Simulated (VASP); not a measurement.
# BeTe (F-43m) in VASP: a series of runs

One crystal, BeTe, is run at these levels: PBEsol; tasks: single point, relaxation of cell and atoms.

Everything below comes from runs of VASP 6.6.1. Logs are shortened: lines on timing, memory, paths and dates and some standing lists are left out, and cuts for length are marked.

## 1. The crystal as given

It takes space group F-43m (No. 216, cubic). The conventional cell has a = 5.606 Å, b = 5.606 Å, c = 5.606 Å, α = 90.00°, β = 90.00°, γ = 90.00°. Around Be (site symmetry -43m) lie 4 Te at 2.43 Å. Te (site symmetry -43m) is surrounded by 4 Be at 2.43 Å.

The cell comes from a database or a generator and needn't be the stable form of this composition.

## 2. Single point, PBEsol

INCAR reads:

```
PREC = Accurate
ENCUT = 520
EDIFF = 1E-6
ISMEAR = -1
SIGMA = 0.01
LREAL = False
LASPH = True
NELM = 100
ALGO = Normal
ISIF = 2
LWAVE = False
LCHARG = False
GGA = PS
NBANDS = 11
```

KPOINTS reads:

```
Automatic mesh
0
Gamma
  8 8 8
```

POSCAR reads:

```
BeTe
1.0
    0.0000000000      2.8029553521      2.8029553521
    2.8029553521      0.0000000000      2.8029553521
    2.8029553521      2.8029553521      0.0000000000
Be Te
1 1
Direct
    0.0000000000      0.0000000000      0.0000000000
    0.2500000000      0.2500000000      0.2500000000
```

Potentials or basis: VASP PAW PBE potentials, release 64 (Be, Te).

The run is started by

```
cat potpaw_PBE.64/Be/POTCAR potpaw_PBE.64/Te/POTCAR > POTCAR
mpirun -np 1 vasp_std > vasp.out
```

OUTCAR:

```text
PREC = Accurate
   ENCUT = 520
   EDIFF = 1E-6
   ISMEAR = -1
   LREAL = False
   LASPH = True
   NELM = 100
   ISIF = 2
   GGA = PS

 ion  position               nearest neighbor table
   1  0.000  0.000  0.000-   2 2.43   2 2.43   2 2.43   2 2.43
   2  0.250  0.250  0.250-   1 2.43   1 2.43   1 2.43   1 2.43

  LATTYP: Found a face centered cubic cell.
 ALAT       =     5.6059107042

  Lattice vectors:

 A1 = (   0.0000000000,   2.8029553521,   2.8029553521)
 A2 = (   2.8029553521,   0.0000000000,   2.8029553521)
 A3 = (   2.8029553521,   2.8029553521,   0.0000000000)

Analysis of symmetry for initial positions (statically):
=====================================================================
 Subroutine PRICEL returns:
 Original cell was already a primitive cell.

 Routine SETGRP: Setting up the symmetry group for a
 face centered cubic supercell.

 Subroutine GETGRP returns: Found 24 space group operations
 (whereof 24 operations were pure point group operations)
 out of a pool of 48 trial point group operations.

The static configuration has the point symmetry T_d .

Analysis of symmetry for dynamics (positions and initial velocities):
=====================================================================
 Subroutine PRICEL returns:
 Original cell was already a primitive cell.

 Routine SETGRP: Setting up the symmetry group for a
 face centered cubic supercell.

 Subroutine GETGRP returns: Found 24 space group operations
 (whereof 24 operations were pure point group operations)
 out of a pool of 48 trial point group operations.

The dynamic configuration has the point symmetry T_d .

 Subroutine INISYM returns: Found 24 space group operations
 (whereof 24 operations are pure point group operations),
 and found     1 'primitive' translations

----------------------------------------------------------------------------------------

                                     Primitive cell

  volume of cell :      44.0432

  direct lattice vectors                    reciprocal lattice vectors
     0.000000000  2.802955352  2.802955352    -0.178383148  0.178383148  0.178383148
     2.802955352  0.000000000  2.802955352     0.178383148 -0.178383148  0.178383148
     2.802955352  2.802955352  0.000000000     0.178383148  0.178383148 -0.178383148

  length of vectors
     3.963977474  3.963977474  3.963977474     0.308968676  0.308968676  0.308968676

  position of ions in fractional coordinates (direct lattice)
     0.000000000  0.000000000  0.000000000
     0.250000000  0.250000000  0.250000000

  ion indices of the primitive-cell ions
   primitive index   ion index
                 1           1
                 2           2

----------------------------------------------------------------------------------------

 KPOINTS: Automatic mesh

Automatic generation of k-mesh.
 Grid dimensions read from file:
 generate k-points for:    8    8    8

 Generating k-lattice:

  Cartesian coordinates                     Fractional coordinates (reciprocal lattice)
    -0.022297894  0.022297894  0.022297894     0.125000000  0.000000000  0.000000000
     0.022297894 -0.022297894  0.022297894     0.000000000  0.125000000  0.000000000
     0.022297894  0.022297894 -0.022297894     0.000000000  0.000000000  0.125000000

  Length of vectors
     0.038621084  0.038621084  0.038621084

  Shift w.r.t. Gamma in fractional coordinates (k-lattice)
     0.000000000  0.000000000  0.000000000

 Subroutine IBZKPT returns following result:
 ===========================================

 Found     29 irreducible k-points:

 Following reciprocal coordinates:
            Coordinates               Weight
  0.000000  0.000000  0.000000      1.000000
  0.125000  0.000000  0.000000      8.000000
  0.250000  0.000000  0.000000      8.000000
  0.375000  0.000000  0.000000      8.000000
  0.500000  0.000000  0.000000      4.000000
  0.125000  0.125000  0.000000      6.000000
[... 16 lines left out ...]
  0.500000  0.250000  0.125000     48.000000
 -0.375000  0.250000  0.125000     24.000000
 [... further k-points ...]
   k-points           NKPTS =     29   k-points in BZ     NKDIM =     29   number of bands    NBANDS=     11
   number of dos      NEDOS =    301   number of ions     NIONS =      2
   total plane-waves  NPLWV =  27000
   dimension x,y,z NGX =    30 NGY =   30 NGZ =   30
   dimension x,y,z NGXF=    60 NGYF=   60 NGZF=   60
   ions per type =               1   1
   NGX,Y,Z   is equivalent  to a cutoff of  12.58, 12.58, 12.58 a.u.
   NGXF,Y,Z  is equivalent  to a cutoff of  25.16, 25.16, 25.16 a.u.
 SYSTEM =  unknown system
   PREC   = accura    normal or accurate (medium, high low for compatibility)
   ISTART =      0    job   : 0-new  1-cont  2-samecut
   ICHARG =      2    charge: 1-file 2-atom 10-const
   ISPIN  =      1    spin polarized calculation?
   LNONCOLLINEAR =      F non collinear calculations
   LSORBIT =      F    spin-orbit coupling
   LASPH  =      T    aspherical Exc in radial PAW
   ENCUT  =  520.0 eV  38.22 Ry    6.18 a.u.   7.37  7.37  7.37*2*pi/ulx,y,z
   NELM   =    100;   NELMIN=  2; NELMDL= -5     # of ELM steps
   EDIFF  = 0.1E-05   stopping-criterion for ELM
   LREAL  =      F    real-space projection
   EDIFFG = 0.1E-04   stopping-criterion for IOM
   NSW    =      0    number of steps for IOM
   IBRION =     -1    ionic relax: 0-MD 1-quasi-New 2-CG
   NFREE  =      0    steps in history (QN), initial steepest desc. (CG)
   ISIF   =      2    stress and relaxation
   ISYM   =      2    0-nonsym 1-usesym 2-fastsym
   POTIM  = 0.5000    time-step for ionic-motion
   TEBEG  =    0.0;   TEEND  =   0.0 temperature during run
   PSTRESS=    0.0 pullay stress
   NELECT =       8.0000    total number of electrons
   NUPDOWN=      -1.0000    fix difference up-down
   EMIN   =  10.00;   EMAX   =-10.00  energy-range for DOS
   EFERMI =   0.00;   METHOD = LEGACY
   ISMEAR =    -1;   SIGMA  =   0.01  broadening in eV -4-tet -1-fermi 0-gaus
   EFERMI_NEDOS =   21; number of points for ismear=-14 and -15
   IALGO  =     38    algorithm
   IMIX   =      4    mixing-type and parameters
     AMIX     =   0.40;   BMIX     =  1.00
     AMIX_MAG =   1.60;   BMIX_MAG =  1.00
  volume/ion in A,a.u.               =      22.02       148.61
  Fermi-wavevector in a.u.,A,eV,Ry     =   0.927140  1.752041 11.695412  0.859589
  Thomas-Fermi vector in A             =   2.053178
   LORBIT       =      0    0 simple, 1 ext, 2 COOP (PROOUT), +10 PAW based schemes
   GGA     = PS    functional components
   LHFCALC =     F    Hartree Fock is set to
   AEXX    =    0.0000 exact exchange contribution
   IVDW    =     0    specifies the selected vdW correction
   LEPSILON=     F    determine dielectric tensor
   LRPA    =     F    only Hartree local field effects (RPA)
 non-spin polarized calculation
  energy-cutoff  :      520.00
  volume of cell :       44.04
 maximum number of plane-waves:      1243
 NGX is ok and might be reduce to    30
   NGX = 15   NGY = 15   NGZ = 15

 number of electron       7.9999999 magnetization

 Free energy of the ion-electron system (eV)
  ---------------------------------------------------
  ext. energy  EPLUGINS =         0.00000000
  ---------------------------------------------------
  free energy    TOTEN  =        -8.21585605 eV

  energy without entropy =       -8.21585605  energy(sigma->0) =       -8.21585605

 E-fermi :   5.3870     XC(G=0):  -9.2570

 val. band max:        5.1596197638   @ k =   0.0000   0.0000   0.0000
 cond. band min:       6.9786181834   @ k =   0.5000   0.5000   0.0000
 fundamental gap:      1.8189984195
 Fermi energy:         5.3869568827

 k-point     1 :       0.0000    0.0000    0.0000
  band No.  band energies     occupation
      1      -7.2656      2.00000
      2       5.1596      2.00000
      3       5.1596      2.00000
      4       5.1596      2.00000
      5       8.7473      0.00000
      6       8.7473      0.00000
      7       8.7473      0.00000
      8       8.9921      0.00000
      9      13.3711      0.00000
     10      15.4309      0.00000
     11      15.4309      0.00000

 k-point     2 :       0.1250    0.0000    0.0000
  band No.  band energies     occupation
      1      -7.1146      2.00000
      2       3.8124      2.00000
      3       4.9174      2.00000
      4       4.9174      2.00000
      5       8.6805      0.00000
      6       9.0984      0.00000
      7       9.0984      0.00000
      8      10.3006      0.00000
      9      13.7902      0.00000
     10      14.4375      0.00000
     11      14.4375      0.00000

 k-point     3 :       0.2500    0.0000    0.0000
  band No.  band energies     occupation
      1      -6.6968      2.00000
      2       1.7665      2.00000
      3       4.4686      2.00000
      4       4.4686      2.00000
      5       8.4617      0.00000
      6       9.6300      0.00000
      7       9.6300      0.00000
      8      12.2055      0.00000
      9      14.0940      0.00000
     10      14.1568      0.00000
     11      14.1568      0.00000

 k-point     4 :       0.3750    0.0000    0.0000
  band No.  band energies     occupation
      1      -6.1622      2.00000
      2       0.1481      2.00000
      3       4.1252      2.00000
      4       4.1252      2.00000
      5       8.2912      0.00000
      6       9.7481      0.00000
      7       9.7481      0.00000
      8      12.8865      0.00000
      9      14.9088      0.00000
     10      15.2293      0.00000
     11      15.2293      0.00000

 k-point     5 :       0.5000    0.0000    0.0000
  band No.  band energies     occupation
      1      -5.8812      2.00000
      2      -0.5052      2.00000
      3       4.0022      2.00000
      4       4.0022      2.00000
      5       8.2309      0.00000
      6       9.7098      0.00000
      7       9.7098      0.00000
      8      12.8201      0.00000
      9      16.0567      0.00000
     10      16.6762      0.00000
     11      16.6762      0.00000
[... 211 lines left out ...]
 k-point    21 :       0.5000    0.5000    0.0000
  band No.  band energies     occupation
      1      -5.3759      2.00000
      2      -0.0446      2.00000
      3       2.4488      2.00000
      4       2.4488      2.00000
      5       6.9786      0.00000
      6       7.7533      0.00000
      7      14.9544      0.00000
      8      14.9544      0.00000
      9      16.7509      0.00000
     10      18.2244      0.00000
     11      18.5967      0.00000

 k-point    22 :       0.3750    0.2500    0.1250
  band No.  band energies     occupation
      1      -6.3509      2.00000
      2       1.5206      2.00000
      3       2.8477      2.00000
      4       3.9011      2.00000
      5       8.6974      0.00000
      6      10.0390      0.00000
      7      10.4632      0.00000
      8      11.4672      0.00000
      9      14.2263      0.00000
     10      15.6646      0.00000
     11      16.3127      0.00000

 k-point    23 :       0.5000    0.2500    0.1250
  band No.  band energies     occupation
      1      -5.8753      2.00000
      2       0.4400      2.00000
      3       2.3038      2.00000
      4       3.4309      2.00000
      5       9.1409      0.00000
      6       9.8184      0.00000
      7      11.0544      0.00000
      8      12.0888      0.00000
      9      14.9980      0.00000
     10      15.4746      0.00000
     11      17.3822      0.00000

 k-point    24 :      -0.3750    0.2500    0.1250
  band No.  band energies     occupation
      1      -5.6340      2.00000
      2      -0.0695      2.00000
      3       2.1955      2.00000
      4       3.2009      2.00000
      5       9.2974      0.00000
      6       9.5126      0.00000
      7      11.8592      0.00000
      8      12.9201      0.00000
      9      13.6020      0.00000
     10      16.7168      0.00000
     11      17.0236      0.00000

 [... further k-points ...]

------------------------ aborting loop because EDIFF is reached ----------------------------------------

  FORCE on cell =-STRESS in cart. coord.  units (eV):
  Direction    XX          YY          ZZ          XY          YZ          ZX
  --------------------------------------------------------------------------------------
  -------------------------------------------------------------------------------------
  Total        0.0614389      0.0614389      0.0614389     -0.0000000      0.0000000      0.0000000
  in kB        2.2349904      2.2349904      2.2349904     -0.0000000      0.0000000      0.0000000
  external PRESSURE =       2.2349904 kB  Pullay stress =       0.0000000 kB

 VOLUME and BASIS-vectors are now :
 -----------------------------------------------------------------------------
  energy-cutoff  :      520.00
  volume of cell :       44.04
      direct lattice vectors                 reciprocal lattice vectors
     0.000000000  2.802955352  2.802955352    -0.178383148  0.178383148  0.178383148
     2.802955352  0.000000000  2.802955352     0.178383148 -0.178383148  0.178383148
     2.802955352  2.802955352  0.000000000     0.178383148  0.178383148 -0.178383148

 POSITION                                       TOTAL-FORCE (eV/Angst)
 -----------------------------------------------------------------------------------
      0.00000      0.00000      0.00000         0.000000      0.000000     -0.000000
      1.40148      1.40148      1.40148        -0.000000     -0.000000      0.000000
 -----------------------------------------------------------------------------------
    total drift:                                0.000000      0.000000      0.000000

  FREE ENERGIE OF THE ION-ELECTRON SYSTEM (eV)
  ---------------------------------------------------
  free  energy   TOTEN  =        -8.2158560520 eV

  energy  without entropy=       -8.2158560520  energy(sigma->0) =       -8.21585605
```

Run time: 12 s. Hardware: 1 thread of Intel Xeon Platinum 8488C (Sapphire Rapids), shared host; peak memory 0.17 GiB.

What came out:

* Free energy: -8.2159 eV
* Pressure: 0.2 GPa
* Band gap on the k mesh: 1.82 eV, indirect (least direct gap 3.59 eV)

Caveat: the PAW data sets were made with another functional, which shifts forces and pressure a little; spin-orbit coupling is left out, which moves the levels of the heavy elements.

## 3. Relaxation of cell and atoms, PBEsol

This run uses another cell than the first one, of 22.70 Å³/atom, 1.031 times its volume.

INCAR reads:

```
  ALGO = Normal
  EDIFF = 1E-7
  EDIFFG = -0.01
  ENCUT = 600
  GGA = PS
  IBRION = 2
  ISIF = 3
  ISMEAR = -1
  LASPH = True
  LCHARG = False
  LREAL = False
  LWAVE = False
  NELM = 80
  NSW = 80
  PREC = Accurate
  SIGMA = 0.01
```

KPOINTS reads:

```
k-points
0
Gamma
  8 8 8
```

POSCAR reads:

```
BeTe
1.0
    0.0000000000      2.8314588000      2.8314588000
    2.8314588000      0.0000000000      2.8314588000
    2.8314588000      2.8314588000      0.0000000000
Be Te
1 1
Direct
    0.0000000000      0.0000000000      0.0000000000
    0.2500000000      0.2500000000      0.2500000000
```

Potentials or basis: VASP PAW PBE potentials, release 64 (Be, Te).

The run is started by

```
cat potpaw_PBE.64/Be/POTCAR potpaw_PBE.64/Te/POTCAR > POTCAR
mpirun -np 1 vasp_std > vasp.out
```

Wall time 25 s (1 thread of Intel Xeon Platinum 8488C (Sapphire Rapids), shared host); peak memory 0.18 GiB.

The run converged. Its results:

```yaml
Free_energy: -8.2160 eV
Relaxed_volume: 22.10 Å³/atom
Relaxed_cell: a = 3.968 Å, b = 3.968 Å, c = 3.968 Å, α = 60.00°, β = 60.00°, γ = 60.00°
Space_group_after_relaxing_to_0.05_Å: F-43m (No. 216)
Energy_gained_by_relaxing: 3.0 meV/atom
Ionic_steps: 3
Pressure_after_relaxing: 0.0 GPa
Band_gap_on_the_k_mesh: 1.83 eV, indirect (least direct gap 3.59 eV)
```

The path:
| step | energy change (eV) | largest force (eV/Å) | pressure (GPa) | volume (Å³) |
| --- | --- | --- | --- | --- |
| 1 | 0.0000 | 0.0000 | -1.54 | 45.40 |
| 2 | -0.0057 | 0.0000 | 0.29 | 43.99 |
| 3 | -0.0059 | 0.0000 | 0.01 | 44.19 |

Final structure:
```xyz
2
Lattice="0.0000 2.8061 2.8061 2.8061 0.0000 2.8061 2.8061 2.8061 0.0000" Properties=species:S:1:pos:R:3 pbc="T T T"
Be    0.0000    0.0000    0.0000
Te    1.4031    1.4031    1.4031
```

Levels at points of the mesh, in eV from the valence-band top:
| k point | band 2 | band 3 | band 4 | band 5 | band 6 | band 7 |
| --- | --- | --- | --- | --- | --- | --- |
| (0.00, 0.00, 0.00) | 0.00 | 0.00 | 0.00 | 3.59 | 3.59 | 3.59 |
| (0.50, 0.00, 0.00) | -5.64 | -1.15 | -1.15 | 3.06 | 4.55 | 4.55 |
| (0.50, 0.50, 0.00) | -5.19 | -2.70 | -2.70 | 1.83 | 2.60 | 9.77 |

Caveat: the PAW data sets were made with another functional, which shifts forces and pressure a little; spin-orbit coupling is left out, which moves the levels of the heavy elements.
